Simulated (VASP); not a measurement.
# What goes wrong when the modes of K2TiF6 are computed with a bad input, part 2 of 3

Some phonon runs on K2TiF6 get a fault in the input on purpose. Which of them show, and how? The starting structure is a measured crystal structure from the Crystallography Open Database.

VASP 6.6.1.

## (2) Reference modes (continued)

Level of this step: LDA; plane waves and PAW (Ti_sv, K_sv, F) (VASP).

Parts of OUTCAR (step 2):

```text
ion  position               nearest neighbor table
   1  0.000  0.000  0.000-   5 1.86   7 1.86   4 1.86   8 1.86   6 1.86   9 1.86
   2  0.667  0.333  0.295-   6 2.67   5 2.67   4 2.67   9 2.79   9 2.79   8 2.79   8 2.79   7 2.79
                             7 2.79   3 3.68   3 3.68   3 3.68
   3  0.333  0.667  0.705-   9 2.67   7 2.67   8 2.67   6 2.79   6 2.79   4 2.79   4 2.79   5 2.79
                             5 2.79   2 3.68   2 3.68   2 3.68
   4  0.839  0.678  0.768-   1 1.86   2 2.67   3 2.79   3 2.79
   5  0.322  0.161  0.768-   1 1.86   2 2.67   3 2.79   3 2.79
   6  0.839  0.161  0.768-   1 1.86   2 2.67   3 2.79   3 2.79
   7  0.678  0.839  0.232-   1 1.86   3 2.67   2 2.79   2 2.79
   8  0.161  0.322  0.232-   1 1.86   3 2.67   2 2.79   2 2.79
   9  0.161  0.839  0.232-   1 1.86   3 2.67   2 2.79   2 2.79

  LATTYP: Found a hexagonal cell.
 ALAT       =     5.5506589853
 C/A-ratio  =     0.7996876674

 Subroutine GETGRP returns: Found 12 space group operations
 (whereof 12 operations were pure point group operations)

The static configuration has the point symmetry D_3d.

 Found     34 irreducible k-points:

   k-points           NKPTS =     34   k-points in BZ     NKDIM =     34   number of bands    NBANDS=     45

   dimension x,y,z NGX =    42 NGY =   42 NGZ =   36
   dimension x,y,z NGXF=    84 NGYF=   84 NGZF=   72

   ENCUT  =  520.0 eV  38.22 Ry    6.18 a.u.  10.32 10.32  8.25*2*pi/ulx,y,z

   NELECT =      72.0000    total number of electrons

 k-points in reciprocal lattice and weights: Automatic mesh
   0.00000000  0.00000000  0.00000000       0.005
   0.16666667 -0.00000000  0.00000000       0.028
   0.33333333 -0.00000000  0.00000000       0.028
   0.50000000 -0.00000000  0.00000000       0.014
   0.16666667  0.16666667  0.00000000       0.028
   0.33333333  0.16666667  0.00000000       0.056
   0.33333333  0.33333333  0.00000000       0.009
   0.00000000  0.00000000  0.16666667       0.009
   0.16666667 -0.00000000  0.16666667       0.028
[...]
0.33333333  0.16666667  0.50000000       0.056
   0.33333333  0.33333333  0.50000000       0.009

 average (electrostatic) potential at core
       1 -81.2237       2 -33.6651       3 -33.6656       4 -77.7581       5 -77.8006
       6 -77.8006       7 -77.8073       8 -77.8092       9 -77.8073

 E-fermi :  -1.9037

 k-point     1 :       0.0000    0.0000    0.0000
  band No.  band energies     occupation
    ...
     32      -2.3573      2.00000
     33      -2.1988      2.00000
     34      -2.1937      2.00000
     35      -2.1768      2.00000
     36      -2.0503      2.00000
     37       2.8874      0.00000
     38       2.9508      0.00000
     39       2.9519      0.00000
     40       5.9310      0.00000
     41       5.9591      0.00000
    ...

 k-point     2 :       0.1667   -0.0000    0.0000
  band No.  band energies     occupation
    ...
     32      -2.3967      2.00000
     33      -2.2494      2.00000
     34      -2.1997      2.00000
     35      -2.1842      2.00000
     36      -2.1009      2.00000
     37       2.9055      0.00000
     38       2.9661      0.00000
     39       2.9969      0.00000
     40       5.8669      0.00000
     41       5.9434      0.00000
    ...

 k-point     3 :       0.3333   -0.0000    0.0000
  band No.  band energies     occupation
    ...
     32      -2.4611      2.00000
     33      -2.3789      2.00000
     34      -2.2850      2.00000
     35      -2.1970      2.00000
     36      -2.1529      2.00000
     37       2.9235      0.00000
     38       3.0096      0.00000
     39       3.0808      0.00000
     40       5.7063      0.00000
     41       5.9509      0.00000
    ...

  Total       -0.0571857     -0.1566230     -0.1308621      0.0000000     -0.1402691      0.0000000
  in kB       -0.7735938     -2.1187589     -1.7702713      0.0000000     -1.8975267      0.0000000
  external PRESSURE =      -1.5542080 kB  Pullay stress =       0.0000000 kB

  energy-cutoff  :      520.00
  volume of cell :      118.44
      direct lattice vectors                 reciprocal lattice vectors
     5.550658985  0.000000000  0.000000000     0.180158789  0.104014725  0.000000000
    -2.775329493  4.807011689  0.000000000     0.000000000  0.208029450  0.000000000
     0.000000000  0.000000000  4.438793537     0.000000000  0.000000000  0.225286441

 POSITION                                       TOTAL-FORCE (eV/Angst)
 -----------------------------------------------------------------------------------
      0.00000      0.00000      0.00000         0.000000     -0.077014     -0.061669
      2.77533      1.60234      1.30990         0.000000     -0.001061     -0.004533
     -0.00000      3.20467      3.12889         0.000000     -0.000162     -0.000546
      2.77533      3.25886      3.39196        -0.000000      0.101161      0.115923
      1.34074      0.77407      3.40696        -0.003032     -0.000367      0.005089
      4.20992      0.77407      3.40696         0.003032     -0.000367      0.005089
      1.43459      4.03294      1.03183         0.012248     -0.005006     -0.023779
      0.00000      1.54815      1.03183         0.000000     -0.012178     -0.011793
     -1.43459      4.03294      1.03183        -0.012248     -0.005006     -0.023779
 -----------------------------------------------------------------------------------
    total drift:                                0.000000      0.000119     -0.000441

  FREE ENERGIE OF THE ION-ELECTRON SYSTEM (eV)
  ---------------------------------------------------
  free  energy   TOTEN  =       -54.5991525398 eV

  energy  without entropy=      -54.5991525398  energy(sigma->0) =      -54.59915254

 Eigenvectors and eigenvalues of the dynamical matrix
 ----------------------------------------------------

   1 f  =   18.432993 THz   115.817909 2PiTHz  614.858455 cm-1    76.232698 meV
             X         Y         Z           dx          dy          dz
      0.000000  0.000000  0.000000    -0.000000    0.000000   -0.000000
      2.775329  1.602337  1.309899     0.000000   -0.000000   -0.011204
     -0.000000  3.204674  3.128894    -0.000000    0.000000    0.011204
      2.775329  3.258864  3.406965    -0.000000    0.331126    0.238705
      1.340735  0.774074  3.406965    -0.286764   -0.165563    0.238705
      4.209924  0.774074  3.406965     0.286764   -0.165563    0.238705
      1.434594  4.032938  1.031829     0.286764    0.165563   -0.238705
      0.000000  1.548148  1.031829     0.000000   -0.331126   -0.238705
     -1.434594  4.032938  1.031829    -0.286764    0.165563   -0.238705

   2 f  =   17.834703 THz   112.058746 2PiTHz  594.901670 cm-1    73.758373 meV
[...]
1.340735  0.774074  3.406965    -0.111598   -0.066116    0.104100
      4.209924  0.774074  3.406965    -0.286508    0.165190   -0.265430
      1.434594  4.032938  1.031829    -0.111598   -0.066116    0.104100
      0.000000  1.548148  1.031829     0.001264    0.201013    0.161331
     -1.434594  4.032938  1.031829    -0.286508    0.165190   -0.265430

   3 f  =   17.834703 THz   112.058746 2PiTHz  594.901670 cm-1    73.758373 meV
             X         Y         Z           dx          dy          dz
      0.000000  0.000000  0.000000    -0.405016   -0.535605   -0.000000
      2.775329  1.602337  1.309899     0.015005    0.019843   -0.000000
     -0.000000  3.204674  3.128894     0.015005    0.019843   -0.000000
      2.775329  3.258864  3.406965    -0.000956    0.265826    0.213348
      1.340735  0.774074  3.406965     0.266174    0.152964   -0.246391
      4.209924  0.774074  3.406965     0.034868   -0.021946    0.033042
      1.434594  4.032938  1.031829     0.266174    0.152964   -0.246391
      0.000000  1.548148  1.031829    -0.000956    0.265826    0.213348
     -1.434594  4.032938  1.031829     0.034868   -0.021946    0.033042

   4 f  =   17.364771 THz   109.106072 2PiTHz  579.226404 cm-1    71.814889 meV
             X         Y         Z           dx          dy          dz
      0.000000  0.000000  0.000000    -0.000000    0.000000    0.614186
      2.775329  1.602337  1.309899     0.000000   -0.000000    0.002277
     -0.000000  3.204674  3.128894     0.000000   -0.000000    0.002277
      2.775329  3.258864  3.406965     0.000000   -0.277498   -0.163673
      1.340735  0.774074  3.406965     0.240320    0.138749   -0.163673
      4.209924  0.774074  3.406965    -0.240320    0.138749   -0.163673
      1.434594  4.032938  1.031829     0.240320    0.138749   -0.163673
      0.000000  1.548148  1.031829     0.000000   -0.277498   -0.163673
     -1.434594  4.032938  1.031829    -0.240320    0.138749   -0.163673

   5 f  =   14.462507 THz    90.870609 2PiTHz  482.417295 cm-1    59.812095 meV
             X         Y         Z           dx          dy          dz
      0.000000  0.000000  0.000000    -0.000000    0.000000    0.000000
      2.775329  1.602337  1.309899     0.006730   -0.005090    0.000000
     -0.000000  3.204674  3.128894    -0.006730    0.005090   -0.000000
      2.775329  3.258864  3.406965    -0.014249   -0.282081   -0.203885
      1.340735  0.774074  3.406965     0.149387    0.105250   -0.131546
      4.209924  0.774074  3.406965     0.403008   -0.230128    0.335431
      1.434594  4.032938  1.031829    -0.149387   -0.105250    0.131546
      0.000000  1.548148  1.031829     0.014249    0.282081    0.203885
     -1.434594  4.032938  1.031829    -0.403008    0.230128   -0.335431

   6 f  =   14.462507 THz    90.870609 2PiTHz  482.417295 cm-1    59.812095 meV
             X         Y         Z           dx          dy          dz
      0.000000  0.000000  0.000000     0.000000   -0.000000   -0.000000
      2.775329  1.602337  1.309899     0.005090    0.006730    0.000000
     -0.000000  3.204674  3.128894    -0.005090   -0.006730   -0.000000
      2.775329  3.258864  3.406965    -0.010775    0.373013    0.269609
      1.340735  0.774074  3.406965     0.376556    0.209377   -0.311374
      4.209924  0.774074  3.406965     0.041178   -0.044243    0.041765
      1.434594  4.032938  1.031829    -0.376556   -0.209377    0.311374
      0.000000  1.548148  1.031829     0.010775   -0.373013   -0.269609
     -1.434594  4.032938  1.031829    -0.041178    0.044243   -0.041765

   7 f  =    8.869707 THz    55.730012 2PiTHz  295.861576 cm-1    36.682144 meV
             X         Y         Z           dx          dy          dz
      0.000000  0.000000  0.000000    -0.000000    0.000000   -0.000000
      2.775329  1.602337  1.309899    -0.000000    0.000000   -0.001919
     -0.000000  3.204674  3.128894     0.000000   -0.000000    0.001919
      2.775329  3.258864  3.406965     0.000000   -0.238748    0.331157
      1.340735  0.774074  3.406965     0.206762    0.119374    0.331157
      4.209924  0.774074  3.406965    -0.206762    0.119374    0.331157
      1.434594  4.032938  1.031829    -0.206762   -0.119374   -0.331157
      0.000000  1.548148  1.031829    -0.000000    0.238748   -0.331157
     -1.434594  4.032938  1.031829     0.206762   -0.119374   -0.331157

   8 f  =    8.665005 THz    54.443835 2PiTHz  289.033470 cm-1    35.835567 meV
             X         Y         Z           dx          dy          dz
      0.000000  0.000000  0.000000    -0.444758    0.336337   -0.000000
      2.775329  1.602337  1.309899     0.072569   -0.054879    0.000000
     -0.000000  3.204674  3.128894     0.072569   -0.054879    0.000000
      2.775329  3.258864  3.406965     0.251175    0.064607    0.203234
      1.340735  0.774074  3.406965     0.108943   -0.272063    0.131126
      4.209924  0.774074  3.406965    -0.111506    0.019449   -0.334360
      1.434594  4.032938  1.031829     0.108943   -0.272063    0.131126
      0.000000  1.548148  1.031829     0.251175    0.064607    0.203234
     -1.434594  4.032938  1.031829    -0.111506    0.019449   -0.334360

   9 f  =    8.665005 THz    54.443835 2PiTHz  289.033470 cm-1    35.835567 meV
             X         Y         Z           dx          dy          dz
      0.000000  0.000000  0.000000    -0.336337   -0.444758   -0.000000
      2.775329  1.602337  1.309899     0.054879    0.072569    0.000000
     -0.000000  3.204674  3.128894     0.054879    0.072569    0.000000
      2.775329  3.258864  3.406965     0.189945   -0.085434   -0.268748
      1.340735  0.774074  3.406965    -0.146725    0.056799    0.310380
      4.209924  0.774074  3.406965     0.144787    0.277247   -0.041632
      1.434594  4.032938  1.031829    -0.146725    0.056799    0.310380
      0.000000  1.548148  1.031829     0.189945   -0.085434   -0.268748
     -1.434594  4.032938  1.031829     0.144787    0.277247   -0.041632

  10 f  =    8.484211 THz    53.307868 2PiTHz  283.002805 cm-1    35.087860 meV
             X         Y         Z           dx          dy          dz
      0.000000  0.000000  0.000000    -0.000000   -0.000000    0.000000
      2.775329  1.602337  1.309899     0.008438   -0.006381    0.000000
     -0.000000  3.204674  3.128894    -0.008438    0.006381   -0.000000
      2.775329  3.258864  3.406965    -0.412916   -0.082187    0.130318
      1.340735  0.774074  3.406965    -0.192534    0.439518    0.084070
      4.209924  0.774074  3.406965     0.149085   -0.012191   -0.214388
    [... 204 further lines ...]
      1.434594  4.032938  1.031829    -0.000057   -0.000033    0.281389
      0.000000  1.548148  1.031829     0.000000    0.000066    0.281389
     -1.434594  4.032938  1.031829     0.000057   -0.000033    0.281389

 ELASTIC MODULI CONTR FROM IONIC RELAXATION (kBar)
 Direction    XX          YY          ZZ          XY          YZ          ZX
 --------------------------------------------------------------------------------
 XX        -896.1043   -321.7472   -512.1622      0.0000    202.5807     -0.0000
 YY        -321.7472   -896.1043   -512.1622      0.0000   -202.5807      0.0000
 ZZ        -512.1622   -512.1622   -696.2473      0.0000     -0.0000     -0.0000
 XY           0.0000      0.0000      0.0000   -287.1785      0.0000    202.5807
 YZ         202.5807   -202.5807      0.0000      0.0000   -545.6150      0.0000
 ZX          -0.0000      0.0000     -0.0000    202.5807      0.0000   -545.6151
 --------------------------------------------------------------------------------

 total charge
# of ion       s       p       d       tot
------------------------------------------
    1        2.240   6.357   1.759  10.357
    2        1.952   5.570   0.027   7.550
    3        1.952   5.570   0.027   7.550
    4        1.733   4.342   0.000   6.075
    5        1.733   4.342   0.000   6.075
    6        1.733   4.342   0.000   6.075
    7        1.733   4.342   0.000   6.075
    8        1.733   4.342   0.000   6.075
    9        1.733   4.342   0.000   6.075
--------------------------------------------------
tot         16.543  43.548   1.814  61.906

[... 3 further parts left out ...]
```

The last energy, forces, stress and levels in OUTCAR belong to the last displaced cell, not to the cell of POSCAR.

Reference: the zone-centre modes are at the top A1g (3) 614.9, Eu (4) 594.9, A2u (3) 579.2, Eg (4) 482.4 cm⁻¹, at the bottom A2u (1) 127.7, A1g (1) 123.6, Eg (1) 91.8, A2g 63.2 cm⁻¹, with 8 more of the listed ones between.

## (3) Modes with a k mesh far too coarse

A slip made on purpose: a k mesh far too coarse. Against step 2 the input has a 1×1×1 mesh (also changed: NELM and KPAR).

File INCAR:

```
SYSTEM = K2TiF6
PREC = Accurate
ENCUT = 520
EDIFF = 1E-08
NELM = 60
ISMEAR = 0
SIGMA = 0.03
LREAL = .FALSE.
ALGO = Normal
GGA = CA
NBANDS = 45
LASPH = .TRUE.
LORBIT = 11
LWAVE = .FALSE.
LCHARG = .FALSE.
IBRION = 6
NFREE = 2
POTIM = 0.015
NSW = 1
ISIF = 2
```

File POSCAR:

```
K2TiF6
1.0
    5.5506589853      0.0000000000      0.0000000000
   -2.7753294927      4.8070116890      0.0000000000
    0.0000000000      0.0000000000      4.4387935366
Ti K F
1 2 6
Direct
    0.0000000000      0.0000000000      0.0000000000
    0.6666666667      0.3333333333      0.2951025822
    0.3333333333      0.6666666667      0.7048974178
    0.8389698239      0.6779396479      0.7675429836
    0.3220603521      0.1610301761      0.7675429836
    0.8389698239      0.1610301761      0.7675429836
    0.6779396479      0.8389698239      0.2324570164
    0.1610301761      0.3220603521      0.2324570164
    0.1610301761      0.8389698239      0.2324570164
```

File KPOINTS:

```
Automatic mesh
0
Gamma
1 1 1
0 0 0
```

The projector-augmented-wave data sets are Ti_sv, K_sv and F (LDA family, release 64).

Started as:

```console
> mpirun -np 16 vasp_std
```

Output:

```text
[banner, memory and clock lines left out]
running   16 mpi-ranks, on    1 nodes
[...]
[... a notice as in an earlier step ...]

 LDA part: xc-table for (Slater(with rela. corr.)+CA(PZ))
 , standard interpolation
|                                                                             |
|           W    W    AA    RRRRR   N    N  II  N    N   GGGG   !!!           |
|           W    W   A  A   R    R  NN   N  II  NN   N  G    G  !!!           |
|           W    W  A    A  R    R  N N  N  II  N N  N  G       !!!           |
|           W WW W  AAAAAA  RRRRR   N  N N  II  N  N N  G  GGG   !            |
|           WW  WW  A    A  R   R   N   NN  II  N   NN  G    G                |
|           W    W  A    A  R    R  N    N  II  N    N   GGGG   !!!           |
|                                                                             |
|     The number of bands has been changed from the values supplied in        |
|     The orbitals not found in the WAVECAR file will be initialized with     |
[...]
DAV:  17    -0.534013283352E+02   -0.10445E-07   -0.10583E-07   144   0.232E-03    0.113E-03
DAV:  18    -0.534013283218E+02    0.13406E-07   -0.42912E-08   144   0.189E-03    0.451E-04
DAV:  19    -0.534013283215E+02    0.30195E-09   -0.70670E-09    96   0.646E-04
   1 F= -.53401328E+02 E0= -.53401328E+02  d E =-.287660E-20
[... from here on, the cycles between the ionic steps are left out ...]
   2 F= -.53397625E+02 E0= -.53397625E+02  d E =-.525809E-19
   3 F= -.53397625E+02 E0= -.53397625E+02  d E =-.524074E-19
   4 F= -.53398613E+02 E0= -.53398613E+02  d E =-.367413E-20
   5 F= -.53398613E+02 E0= -.53398613E+02  d E =-.367078E-20
   6 F= -.53401155E+02 E0= -.53401155E+02  d E =-.104796E-20
   7 F= -.53401155E+02 E0= -.53401155E+02  d E =-.973729E-21
   8 F= -.53404648E+02 E0= -.53404648E+02  d E =-.458737E-23
   9 F= -.53397792E+02 E0= -.53397792E+02  d E =-.206482E-20
  10 F= -.53401043E+02 E0= -.53401043E+02  d E =-.309065E-21
  11 F= -.53401043E+02 E0= -.53401043E+02  d E =-.602489E-21
  12 F= -.53400334E+02 E0= -.53400334E+02  d E =-.104056E-20
  13 F= -.53399715E+02 E0= -.53399715E+02  d E =-.682927E-20
  14 F= -.53405467E+02 E0= -.53405467E+02  d E =-.274625E-21
  15 F= -.53395634E+02 E0= -.53395634E+02  d E =-.814981E-21
 Finite differences progress:
  Degree of freedom:   7/  7
  Displacement:        2/  2
  Total:              14/ 14
```

Wall time 8 s (16 MPI ranks of Intel Xeon 6975P-C (Granite Rapids), shared host); peak memory 2.4 GiB.

From OUTCAR (step 3):

```text
  Total        4.4222591      4.3030251     -2.8991660     -0.0000000     -0.1408795      0.0000000
  in kB       59.8232632     58.2102943    -39.2192234     -0.0000000     -1.9057838      0.0000000
  external PRESSURE =      26.2714447 kB  Pullay stress =       0.0000000 kB

 POSITION                                       TOTAL-FORCE (eV/Angst)
 -----------------------------------------------------------------------------------
      0.00000      0.00000      0.00000         0.000000     -0.075448     -0.057137
      2.77533      1.60234      1.30990         0.000000     -0.000140      0.226483
     -0.00000      3.20467      3.12889        -0.000000      0.000209     -0.227010
      2.77533      3.25886      3.39196        -0.000000      0.123708      0.430491
      1.34074      0.77407      3.40696        -0.023795     -0.012839      0.337755
      4.20992      0.77407      3.40696         0.023795     -0.012839      0.337755
      1.43459      4.03294      1.03183         0.032597      0.005741     -0.352505
      0.00000      1.54815      1.03183         0.000000     -0.034133     -0.343329
     -1.43459      4.03294      1.03183        -0.032597      0.005741     -0.352505
 -----------------------------------------------------------------------------------
    total drift:                                0.000000      0.000231     -0.000347

  FREE ENERGIE OF THE ION-ELECTRON SYSTEM (eV)
  ---------------------------------------------------
  free  energy   TOTEN  =       -53.3956340692 eV

  energy  without entropy=      -53.3956340692  energy(sigma->0) =      -53.39563407

[... 1 part as in an earlier step ...]

[... 2 further parts left out ...]
[key lines of the parts left out:]
E-fermi :  -1.6802
```

The last energy, forces and stress in OUTCAR belong to the last displaced cell, not to that of POSCAR.

With a k mesh far too coarse the modes are at the top A1g (3) 611.9, Eu (4) 588.0 cm⁻¹, at the bottom Eg (1) 8.5, A2g -90.1 cm⁻¹, with 12 more of the listed ones between; A2g, real with the reference, turns imaginary. Imaginary, given as negative numbers: A2g.

(Part 2 of 3 ends here.)

[Lines on the potential files, build, host, timing and source positions are cut from VASP's logs without a mark.]

[Logs are printed without paths, hosts, clocks, repeated set-up lines and the standing remarks that a program may print on its own settings, such as how far it seeks lower states.]

[Hosts, paths, dates, database ids (printed as entryN), source tags and the programs' standing remarks are cut or masked in the printed files.]
